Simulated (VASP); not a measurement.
# MgSi15C16 (a cell with a defect) in VASP: relaxation of the atoms with PBE

Aim: the relaxation of the atoms of MgSi15C16 (a cell with a defect) with PBE.

All numbers are computed with VASP 6.6.1; they aren't measurements. Logs are shortened: lines on timing, memory, paths and dates and some standing lists are left out, and cuts for length are marked.

## 1. The cell of the first run

The cell holds a defect, 32 atoms: a = 7.586 Å, b = 7.586 Å, c = 7.586 Å, α = 109.47°, β = 109.47°, γ = 109.47°.

## 2. Relaxation of the atoms, PBE, collinear spin

File INCAR:

```
SYSTEM = MgSi15C16
PREC = Accurate
ENCUT = 520
EDIFF = 1E-7
ISMEAR = 0
SIGMA = 0.01
LREAL = Auto
LASPH = .True.
NELM = 200
ALGO = Normal
ISIF = 2
LWAVE = .False.
LCHARG = .False.
ISPIN = 2
MAGMOM = 0 0 0 0 0 0 0 0 0 0 0 0 0 0 0 0.02 0.23 0.05 0.05 -0.04 0.02 0.23 -0.27 -0.04 -0.04 0.23 0.05 0.05 0.02 0.05 0.02 0.05
LORBIT = 11
NUPDOWN = 1.0
GGA = PE
IBRION = 2
NSW = 100
EDIFFG = -0.03
NELECT = 125.0
GGA_COMPAT = .False.
NELMIN = 4
```

File KPOINTS:

```
Automatic mesh
0
Gamma
  1 1 1
  0.25 0.25 0.25
```

File POSCAR:

```
MgSi15C16
1.0
   -4.3797050000      4.3797050000     -4.3797050000
    4.3797050000      4.3797050000      4.3797050000
    4.3797050000     -4.3797050000     -4.3797050000
Si Mg C
15 1 16
Direct
    0.0000000000      0.0000000000      0.7500000000
    0.0000000000      0.2500000000      0.5000000000
    0.0000000000      0.5000000000      0.2500000000
    0.0000000000      0.7500000000      0.0000000000
    0.2500000000      0.0000000000      0.5000000000
    0.2500000000      0.5000000000      0.0000000000
    0.2500000000      0.7500000000      0.7500000000
    0.5000000000      0.0000000000      0.2500000000
    0.5000000000      0.2500000000      0.0000000000
    0.5000000000      0.5000000000      0.7500000000
    0.5000000000      0.7500000000      0.5000000000
    0.7500000000      0.0000000000      0.0000000000
    0.7500000000      0.2500000000      0.7500000000
    0.7500000000      0.5000000000      0.5000000000
    0.7500000000      0.7500000000      0.2500000000
    0.2500000000      0.2500000000      0.2500000000
    0.0000000000      0.0000000000      0.0000000000
    0.0000000000      0.2500000000      0.7500000000
    0.0000000000      0.5000000000      0.5000000000
    0.0000000000      0.7500000000      0.2500000000
    0.2500000000      0.0000000000      0.7500000000
    0.2500000000      0.2500000000      0.5000000000
    0.2500000000      0.5000000000      0.2500000000
    0.2500000000      0.7500000000      0.0000000000
    0.5000000000      0.0000000000      0.5000000000
    0.5000000000      0.2500000000      0.2500000000
    0.5000000000      0.5000000000      0.0000000000
    0.5000000000      0.7500000000      0.7500000000
    0.7500000000      0.0000000000      0.2500000000
    0.7500000000      0.2500000000      0.0000000000
    0.7500000000      0.5000000000      0.7500000000
    0.7500000000      0.7500000000      0.5000000000
```

Potentials or basis: VASP PAW PBE potentials, release 64 (Si, Mg, C).

Started as:

```sh
$ cat potpaw_PBE.64/Si/POTCAR potpaw_PBE.64/Mg/POTCAR potpaw_PBE.64/C/POTCAR > POTCAR
$ mpirun -np 1 vasp_std > vasp.out
```

OUTCAR:

```text
SYSTEM = MgSi15C16
   PREC = Accurate
   ENCUT = 520
   EDIFF = 1E-7
   ISMEAR = 0
   LREAL = Auto
   LASPH = .True.
   NELM = 200
   ISIF = 2
   ISPIN = 2
   LORBIT = 11
   NUPDOWN = 1.0
   GGA = PE
   IBRION = 2
   NSW = 100
   EDIFFG = -0.03
   NELECT = 125.0
   NELMIN = 4

 ion  position               nearest neighbor table
   1  0.000  0.000  0.750-  17 1.90  18 1.90  21 1.90  32 1.90   6 3.10   9 3.10  14 3.10  11 3.10
                            16 3.10   5 3.10   2 3.10   7 3.10   4 3.10  15 3.10  12 3.10  13 3.10
   2  0.000  0.250  0.500-  18 1.90  19 1.90  22 1.90  29 1.90   7 3.10  10 3.10  15 3.10   8 3.10
                            16 3.10   5 3.10   6 3.10   1 3.10   3 3.10  12 3.10  13 3.10  14 3.10
   3  0.000  0.500  0.250-  19 1.90  20 1.90  23 1.90  30 1.90   5 3.10  11 3.10  12 3.10   9 3.10
                            16 3.10   2 3.10   6 3.10   7 3.10   4 3.10  13 3.10  14 3.10  15 3.10
   4  0.000  0.750  0.000-  17 1.90  20 1.90  24 1.90  31 1.90   8 3.10  16 3.10  13 3.10  10 3.10
                             3 3.10   5 3.10   6 3.10   7 3.10   1 3.10  14 3.10  12 3.10  15 3.10
   5  0.250  0.000  0.500-  20 1.90  21 1.90  22 1.90  25 1.90  10 3.10  13 3.10   3 3.10  15 3.10
                            16 3.10   7 3.10   8 3.10   9 3.10   1 3.10   4 3.10  11 3.10   2 3.10
   6  0.250  0.500  0.000-  18 1.90  23 1.90  24 1.90  27 1.90   8 3.10  15 3.10   1 3.10  13 3.10
                            16 3.10   7 3.10   3 3.10   9 3.10  10 3.10   2 3.10  11 3.10   4 3.10
   7  0.250  0.750  0.750-  19 1.90  21 1.90  24 1.90  28 1.90   9 3.10  12 3.10   2 3.10  14 3.10
                             4 3.10   5 3.10   6 3.10   8 3.10   1 3.10   3 3.10  10 3.10  11 3.10
   8  0.500  0.000  0.250-  24 1.90  25 1.90  26 1.90  29 1.90   2 3.10  14 3.10   6 3.10   4 3.10
                            16 3.10   9 3.10  11 3.10  12 3.10  13 3.10   7 3.10   5 3.10  15 3.10
   9  0.500  0.250  0.000-  21 1.90  26 1.90  27 1.90  30 1.90   3 3.10  15 3.10   7 3.10   1 3.10
[... 17 lines left out ...]
  19  0.000  0.500  0.500-   2 1.90   3 1.90   7 1.90  14 1.90
  20  0.000  0.750  0.250-   3 1.90   4 1.90   5 1.90  15 1.90
  21  0.250  0.000  0.750-   1 1.90   5 1.90   7 1.90   9 1.90
  22  0.250  0.250  0.500-   2 1.90   5 1.90  10 1.90  16 1.90
[... 8 lines left out ...]
  31  0.750  0.500  0.750-   4 1.90  10 1.90  13 1.90  14 1.90
  32  0.750  0.750  0.500-   1 1.90  11 1.90  14 1.90  15 1.90

  LATTYP: Found a body centered cubic cell.
 ALAT       =     8.7594100000

  Lattice vectors:

 A1 = (  -4.3797050000,   4.3797050000,  -4.3797050000)
 A2 = (   4.3797050000,   4.3797050000,   4.3797050000)
 A3 = (   4.3797050000,  -4.3797050000,  -4.3797050000)

Analysis of symmetry for initial positions (statically):
=====================================================================
 Subroutine PRICEL returns:
 Original cell was already a primitive cell.

 Routine SETGRP: Setting up the symmetry group for a
 body centered cubic supercell.

 Subroutine GETGRP returns: Found 24 space group operations
 (whereof  6 operations were pure point group operations)
 out of a pool of 48 trial point group operations.

The static configuration has the point symmetry C_3v.
 The point group associated with its full space group is T_d .

Analysis of symmetry for dynamics (positions and initial velocities):
=====================================================================
 Subroutine PRICEL returns:
 Original cell was already a primitive cell.

 Routine SETGRP: Setting up the symmetry group for a
 body centered cubic supercell.

 Subroutine GETGRP returns: Found 24 space group operations
 (whereof  6 operations were pure point group operations)
 out of a pool of 48 trial point group operations.

The dynamic configuration has the point symmetry C_3v.
 The point group associated with its full space group is T_d .

Analysis of structural, dynamic, and magnetic symmetry:
=====================================================================
 Subroutine PRICEL returns:
 Original cell was already a primitive cell.

 Routine SETGRP: Setting up the symmetry group for a
 body centered cubic supercell.

 Subroutine GETGRP returns: Found  6 space group operations
 (whereof  2 operations were pure point group operations)
 out of a pool of 48 trial point group operations.

The overall configuration has the point symmetry C_1h.
 The point group associated with its full space group is C_3v.

 Subroutine INISYM returns: Found  6 space group operations
 (whereof  2 operations are pure point group operations),
 and found     1 'primitive' translations

----------------------------------------------------------------------------------------

[... 125 lines left out ...]
   LASPH  =      T    aspherical Exc in radial PAW
   ENCUT  =  520.0 eV  38.22 Ry    6.18 a.u.  14.10 14.10 14.10*2*pi/ulx,y,z
   NELM   =    200;   NELMIN=  4; NELMDL= -5     # of ELM steps
   EDIFF  = 0.1E-06   stopping-criterion for ELM
   LREAL  =      T    real-space projection
   EDIFFG = -.3E-01   stopping-criterion for IOM
   NSW    =    100    number of steps for IOM
   IBRION =      2    ionic relax: 0-MD 1-quasi-New 2-CG
   NFREE  =      1    steps in history (QN), initial steepest desc. (CG)
   ISIF   =      2    stress and relaxation
   ISYM   =      2    0-nonsym 1-usesym 2-fastsym
   POTIM  = 0.5000    time-step for ionic-motion
   TEBEG  =    0.0;   TEEND  =   0.0 temperature during run
   PSTRESS=    0.0 pullay stress
   NELECT =     125.0000    total number of electrons
   NUPDOWN=       1.0000    fix difference up-down
   EMIN   =  10.00;   EMAX   =-10.00  energy-range for DOS
   EFERMI =   0.00;   METHOD = LEGACY
   ISMEAR =     0;   SIGMA  =   0.01  broadening in eV -4-tet -1-fermi 0-gaus
   EFERMI_NEDOS =   21; number of points for ismear=-14 and -15
   IALGO  =     38    algorithm
   IMIX   =      4    mixing-type and parameters
     AMIX     =   0.40;   BMIX     =  1.00
     AMIX_MAG =   1.60;   BMIX_MAG =  1.00
  volume/ion in A,a.u.               =      10.50        70.87
  Fermi-wavevector in a.u.,A,eV,Ry     =   1.177371  2.224908 18.860428  1.386202
  Thomas-Fermi vector in A             =   2.313719
   LORBIT       =     11    0 simple, 1 ext, 2 COOP (PROOUT), +10 PAW based schemes
   GGA     = PE    functional components
   LHFCALC =     F    Hartree Fock is set to
   AEXX    =    0.0000 exact exchange contribution
   IVDW    =     0    specifies the selected vdW correction
   LEPSILON=     F    determine dielectric tensor
   LRPA    =     F    only Hartree local field effects (RPA)
 conjugate gradient relaxation of ions
 spin polarized calculation
 Gauss-broadening in eV      SIGMA  =   0.01
  energy-cutoff  :      520.00
  volume of cell :      336.04
 maximum number of plane-waves:      9024
 NGX is ok and might be reduce to    56
   NGX = 29   NGY = 29   NGZ = 29

--------------------------------------- Ionic step        1  -------------------------------------------

 number of electron     124.9999987 magnetization       1.0000002

 Free energy of the ion-electron system (eV)
  ---------------------------------------------------
  ext. energy  EPLUGINS =         0.00000000
  ---------------------------------------------------
  free energy    TOTEN  =      -237.01033390 eV

  energy without entropy =     -237.01033390  energy(sigma->0) =     -237.01033390

------------------------ aborting loop because EDIFF is reached ----------------------------------------

  FORCE on cell =-STRESS in cart. coord.  units (eV):
  Direction    XX          YY          ZZ          XY          YZ          ZX
  --------------------------------------------------------------------------------------
  -------------------------------------------------------------------------------------
  Total       -0.7531829     -0.7531829     -0.7531829      0.0478090      0.0478090      0.0478090
  in kB       -3.5910086     -3.5910086     -3.5910086      0.2279427      0.2279427      0.2279427
  external PRESSURE =      -3.5910086 kB  Pullay stress =       0.0000000 kB
[... 449 lines left out ...]
--------------------------------------- Ionic step        8  -------------------------------------------

 number of electron     124.9999996 magnetization       1.0000001

 Free energy of the ion-electron system (eV)
  ---------------------------------------------------
  ext. energy  EPLUGINS =         0.00000000
  ---------------------------------------------------
  free energy    TOTEN  =      -239.09768290 eV

  energy without entropy =     -239.09768290  energy(sigma->0) =     -239.09768290

 E-fermi :   7.7317     XC(G=0): -11.1942

 val. band max:        7.6792669288   @ k =   0.2500   0.2500   0.2500
 cond. band min:       8.0733274199   @ k =   0.2500   0.2500   0.2500
 fundamental gap:      0.3940604911
 Fermi energy:         7.6575901008

 spin component 1

 k-point     1 :       0.2500    0.2500    0.2500
  band No.  band energies     occupation
      1      -6.4773      1.00000
      2      -6.4773      1.00000
      3      -6.4439      1.00000
      4      -6.0184      1.00000
      5      -3.8187      1.00000
      6      -3.8187      1.00000
[... 66 lines left out ...]
     73      11.8764      0.00000
     74      11.8764      0.00000
 Fermi energy:         7.7317447878

 spin component 2

 k-point     1 :       0.2500    0.2500    0.2500
  band No.  band energies     occupation
      1      -6.4661      1.00000
      2      -6.4172      1.00000
      3      -6.4172      1.00000
      4      -5.9580      1.00000
      5      -3.7940      1.00000
      6      -3.7594      1.00000
[... 66 lines left out ...]
     73      11.8947      0.00000
     74      11.9067      0.00000
 [bands above 74 left out]

------------------------ aborting loop because EDIFF is reached ----------------------------------------

  FORCE on cell =-STRESS in cart. coord.  units (eV):
  Direction    XX          YY          ZZ          XY          YZ          ZX
  --------------------------------------------------------------------------------------
  -------------------------------------------------------------------------------------
  Total       -0.2870805     -0.2870805     -0.2870805      0.1694389      0.1694389      0.1694389
  in kB       -1.3687360     -1.3687360     -1.3687360      0.8078470      0.8078470      0.8078470
  external PRESSURE =      -1.3687360 kB  Pullay stress =       0.0000000 kB
[... 47 lines left out ...]
  FREE ENERGIE OF THE ION-ELECTRON SYSTEM (eV)
  ---------------------------------------------------
  free  energy   TOTEN  =      -239.0976828982 eV

  energy  without entropy=     -239.0976828982  energy(sigma->0) =     -239.09768290

 reached required accuracy - stopping structural energy minimisation

 total charge

# of ion       s       p       d       tot
------------------------------------------
    1        0.700   0.971   0.000   1.671
    2        0.700   0.971   0.000   1.671
    3        0.700   0.973   0.000   1.673
    4        0.700   0.972   0.000   1.672
    5        0.700   0.972   0.000   1.672
    6        0.700   0.973   0.000   1.673
[... 24 lines left out ...]
   31        0.834   1.700   0.000   2.533
   32        0.834   1.697   0.000   2.531
--------------------------------------------------
tot         24.149  41.744   0.051  65.944

 magnetization (x)

# of ion       s       p       d       tot
------------------------------------------
    1       -0.002   0.000   0.000  -0.001
    2       -0.002   0.000   0.000  -0.001
    3        0.001   0.002   0.000   0.004
    4       -0.002  -0.006   0.000  -0.008
    5       -0.002  -0.006   0.000  -0.008
    6        0.001   0.002   0.000   0.004
[... 24 lines left out ...]
   31        0.001   0.018   0.000   0.019
   32        0.002   0.039   0.000   0.041
--------------------------------------------------
tot          0.014   0.538   0.007   0.559
```

Wall time 29 min (1 thread of Intel Xeon 8259CL, shared host); peak memory 0.6 GiB.

What came out:

```
Free energy                                           : -239.0977 eV
Energy gained by relaxing                             : 65.2 meV/atom
Ionic steps                                           : 8
Largest force after relaxing                          : 0.026 eV/Å
Net moment                                            : 1.00 μB per cell
Site moments                                          : Si -0.00, +0.00, -0.01 (each value once); Mg +0.02; C +0.19, +0.04, -0.04, +0.02, -0.23 (each value once) μB
Valence electrons inside the program's atomic spheres : Si 1.67, 1.68 (each value once); Mg 0.45; C 2.51, 2.53, 2.50 (each value once)
```

Forces on the atoms (eV/Å):
```
Si  -0.010 -0.012  0.007
Si   0.007 -0.010 -0.012
Si   0.014  0.012  0.014
Si  -0.011 -0.011  0.008
Si   0.008 -0.011 -0.011
Si   0.012  0.014  0.014
Si  -0.005  0.001  0.001
Si  -0.011  0.008 -0.011
Si  -0.010  0.007 -0.012
Si   0.007 -0.012 -0.010
Si   0.014  0.014  0.012
Si  -0.012 -0.010  0.007
Si   0.001  0.001 -0.005
Si  -0.012  0.007 -0.010
Si   0.001 -0.005  0.001
Mg   0.015  0.015  0.015
C    0.004  0.004 -0.001
C   -0.006  0.001 -0.019
C   -0.019 -0.006  0.001
C   -0.003  0.017 -0.003
C    0.011  0.004  0.004
C   -0.001  0.004  0.004
C    0.005  0.005  0.005
C    0.017 -0.003 -0.003
C   -0.003 -0.003  0.017
C    0.004 -0.001  0.004
C   -0.006 -0.019  0.001
C   -0.019  0.001 -0.006
C    0.004  0.011  0.004
C    0.001 -0.006 -0.019
C    0.004  0.004  0.011
C    0.001 -0.019 -0.006
```

The path:
| step | energy change (eV) | largest force (eV/Å) | pressure (GPa) |
| --- | --- | --- | --- |
| 1 | 0.0000 | 4.9649 | -0.36 |
| 2 | -1.8625 | 0.9576 | -0.05 |
| 3 | -1.8815 | 0.8509 | -0.17 |
| 4 | -2.0731 | 0.2586 | -0.26 |
| 5 | -2.0734 | 0.2361 | -0.26 |
| 6 | -2.0833 | 0.1390 | -0.12 |
| 7 | -2.0851 | 0.0781 | -0.17 |
| 8 | -2.0873 | 0.0261 | -0.14 |

Final structure:
```xyz
32
Lattice="-4.3797 4.3797 -4.3797 4.3797 4.3797 4.3797 4.3797 -4.3797 -4.3797" Properties=species:S:1:pos:R:3 pbc="T T T"
Si    3.2664    5.4841   -3.2690
Si   -1.0791    3.2664   -5.4652
Si   -1.0741    5.4611   -3.2640
Si    3.2662    3.2662   -5.4821
Si    5.4672    3.2662    1.0763
Si    5.4611   -1.0741   -3.2640
Si    5.4750    1.0944   -1.0955
Si    3.2662    5.4672    1.0763
Si    3.2664   -1.0791   -5.4652
Si    3.3006    1.1044   -3.3031
Si    3.3056    3.3056   -1.1085
Si    5.4841    3.2664   -3.2690
Si    1.0944    1.0944   -5.4742
Si    1.1044    3.3006   -3.3031
Si    1.0944    5.4750   -1.0955
Mg    1.0979    1.0979   -1.0920
C     4.2419    4.2419   -4.2431
C     0.0123    2.1755   -6.5738
C     4.3755    0.0123   -0.0143
C     0.0131    6.5741   -2.1768
C     6.5728    2.1749   -0.0149
C     2.3265   -0.1378   -2.3277
C     2.3379    2.3379    0.1480
C     6.5741    0.0131   -2.1768
C     0.0131    0.0131   -4.3752
C    -0.1378    2.3265   -2.3277
C     0.0123    4.3755   -0.0143
C     4.3755    2.1755   -2.1776
C     2.1749    6.5728   -0.0149
C     2.1755    0.0123   -6.5738
C     2.1749    2.1749   -4.3764
C     2.1755    4.3755   -2.1776
```

Caveat: the k points lie up to 1.01 Å⁻¹ apart, too coarse for converged energies, forces and pressures; the cell carries a net charge on a neutralising background, which shifts energy and pressure; the cell is charged against a uniform background, so pressure and absolute levels hang on convention; the total moment is fixed, so each spin has its own Fermi level and the state may be an excited one.
